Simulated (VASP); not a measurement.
Write the native input for VASP 6.6.1 that does the following.

```
Task                   : single point
Functional             : PBE
Potentials or basis    : VASP PAW PBE potentials, release 64 (Ge_d, O, Li_sv)
Cutoff                 : 520 eV
k mesh                 : 2 × 3 × 3
Occupations            : methfessel-paxton, width 0.15 eV
Spin                   : no spin polarisation
Dipole correction      : no
Further INCAR settings : LREAL = Auto; ALGO = Normal; EDIFF = 1e-06; NBANDS = 92
```

The structure of Li7Ge4O12 (a cell with a defect) lies in POSCAR:

```
Li7Ge4O12
1.0
    0.0000000000     10.8541320000      0.0000000000
    4.7696000000     -2.7135330000      0.0000000000
    0.0000000000      0.0000000000     -4.7953440000
Ge O Li
4 12 7
Direct
    0.0885422465     -0.0105488930      0.4937139025
    0.4171763184      0.0275157246      0.0027078349
    0.5940133697      0.0114059879      0.4988755760
    0.8990890226     -0.0293599044      0.0003622264
    0.0643428932      0.0027035810      0.1227932761
    0.4361452076      0.0217095773      0.6247718620
    0.2255562650      0.3102425780      0.6098555182
    0.2757614040      0.7178673264      0.1143404936
    0.0921920229      0.6848092083      0.5806190338
    0.4233873928      0.3316814827      0.1110985990
    0.5758891890      0.0161598457      0.1203723862
    0.9239190440     -0.0275230627      0.6213331098
    0.7457837027      0.3155258303      0.5908766921
    0.7487853196      0.6672138125      0.0952196547
    0.5801671002      0.6955501510      0.5951274820
    0.9196083162      0.2969873784      0.0812396358
    0.1442716765      0.4180910349      0.9369123466
    0.2562920503      0.6683334032      0.4909950152
    0.4077868356      0.3609940037      0.5042140877
    0.7656667186      0.3516185844      0.9904793066
    0.7361828730      0.6422980963      0.4940571521
    0.5776325270      0.6631025663      0.9931174906
    0.9234943510      0.3476304093      0.4856206353
```

The input as run:

INCAR

```
PREC = Accurate
ENCUT = 520
EDIFF = 1E-6
ISMEAR = 1
SIGMA = 0.15
LREAL = Auto
LASPH = T
NELM = 80
ALGO = Normal
ISIF = 2
LWAVE = F
LCHARG = F
GGA = PE
NBANDS = 92
```

KPOINTS

```
regular mesh
0
Gamma
  2 3 3
```

Potentials or basis: VASP PAW PBE potentials, release 64 (Ge_d, O, Li_sv).

Run with:

```console
$ cat potpaw_PBE.64/Ge_d/POTCAR potpaw_PBE.64/O/POTCAR potpaw_PBE.64/Li_sv/POTCAR > POTCAR
$ mpirun -np 1 vasp_std > vasp.out
```

It gave:

```json
{
 "Largest force": "0.092 eV/Å",
 "Band gap on the k mesh": "none (metal or under the smearing width)"
}
```

Caveat: the k mesh is coarse (spacing up to 0.44 Å⁻¹), so the values aren't converged; an odd number of electrons without spin polarisation forces a metal; a magnetic or distorted state may lie lower.

Run time: 11 min on 1 thread of Intel(R) Xeon(R) Platinum 8259CL CPU @ 2.50GHz (Skylake/Cascade Lake), with other jobs on the host, peak memory 0.43 GiB.
